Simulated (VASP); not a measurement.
The cell holds one Al (fcc) (110) slab, with vacuum along c, ions free to move until forces fall under 0.03 eV/Å, no reconstruction beyond this cell, dipole correction on.

Data:

```yaml
crystal:
  lattice:
    - [2.81594, 0.00000, 0.00000]
    - [0.00000, 3.98235, 0.00000]
    - [0.00000, 0.00000, 26.01322]
  atoms:
    - { symbol: Al, position: [0.00000, 0.00000, 0.30880] }
    - { symbol: Al, position: [0.50000, 0.50000, 0.35928] }
    - { symbol: Al, position: [0.00000, 0.00000, 0.41610] }
    - { symbol: Al, position: [0.50000, 0.50000, 0.47029] }
    - { symbol: Al, position: [0.00000, 0.00000, 0.52971] }
    - { symbol: Al, position: [0.50000, 0.50000, 0.58390] }
    - { symbol: Al, position: [0.00000, 0.00000, 0.64072] }
    - { symbol: Al, position: [0.50000, 0.50000, 0.69120] }
```

Method: r2SCAN meta-GGA, VASP's PBE PAW potentials (set 64) (plane waves; VASP). Numerical set-up: 400 eV cut-off, 10×7×1 Γ-centred mesh, first-order Methfessel-Paxton smearing of 0.10 eV, potentials Al.

```json
{
  "surface_energy": "1.09 J/m²",
  "work_function": "4.13 eV",
  "band gap (on the k-mesh)": "none (metal, semimetal or under 0.01 eV)"
}
```

Measured: work function 4.23 eV (computed value off by -0.10 eV), as given by Abhirup Patra et al., Proceedings of the National Academy of Sciences (2017), arXiv:1702.08515.

The slab has only eight layers, and its two middle layers stand further apart than (110) layers in bulk Al, so its centre isn't bulk-like. Take the surface energy as rough, and don't read the inner layer spacings as those of a thick crystal's surface.
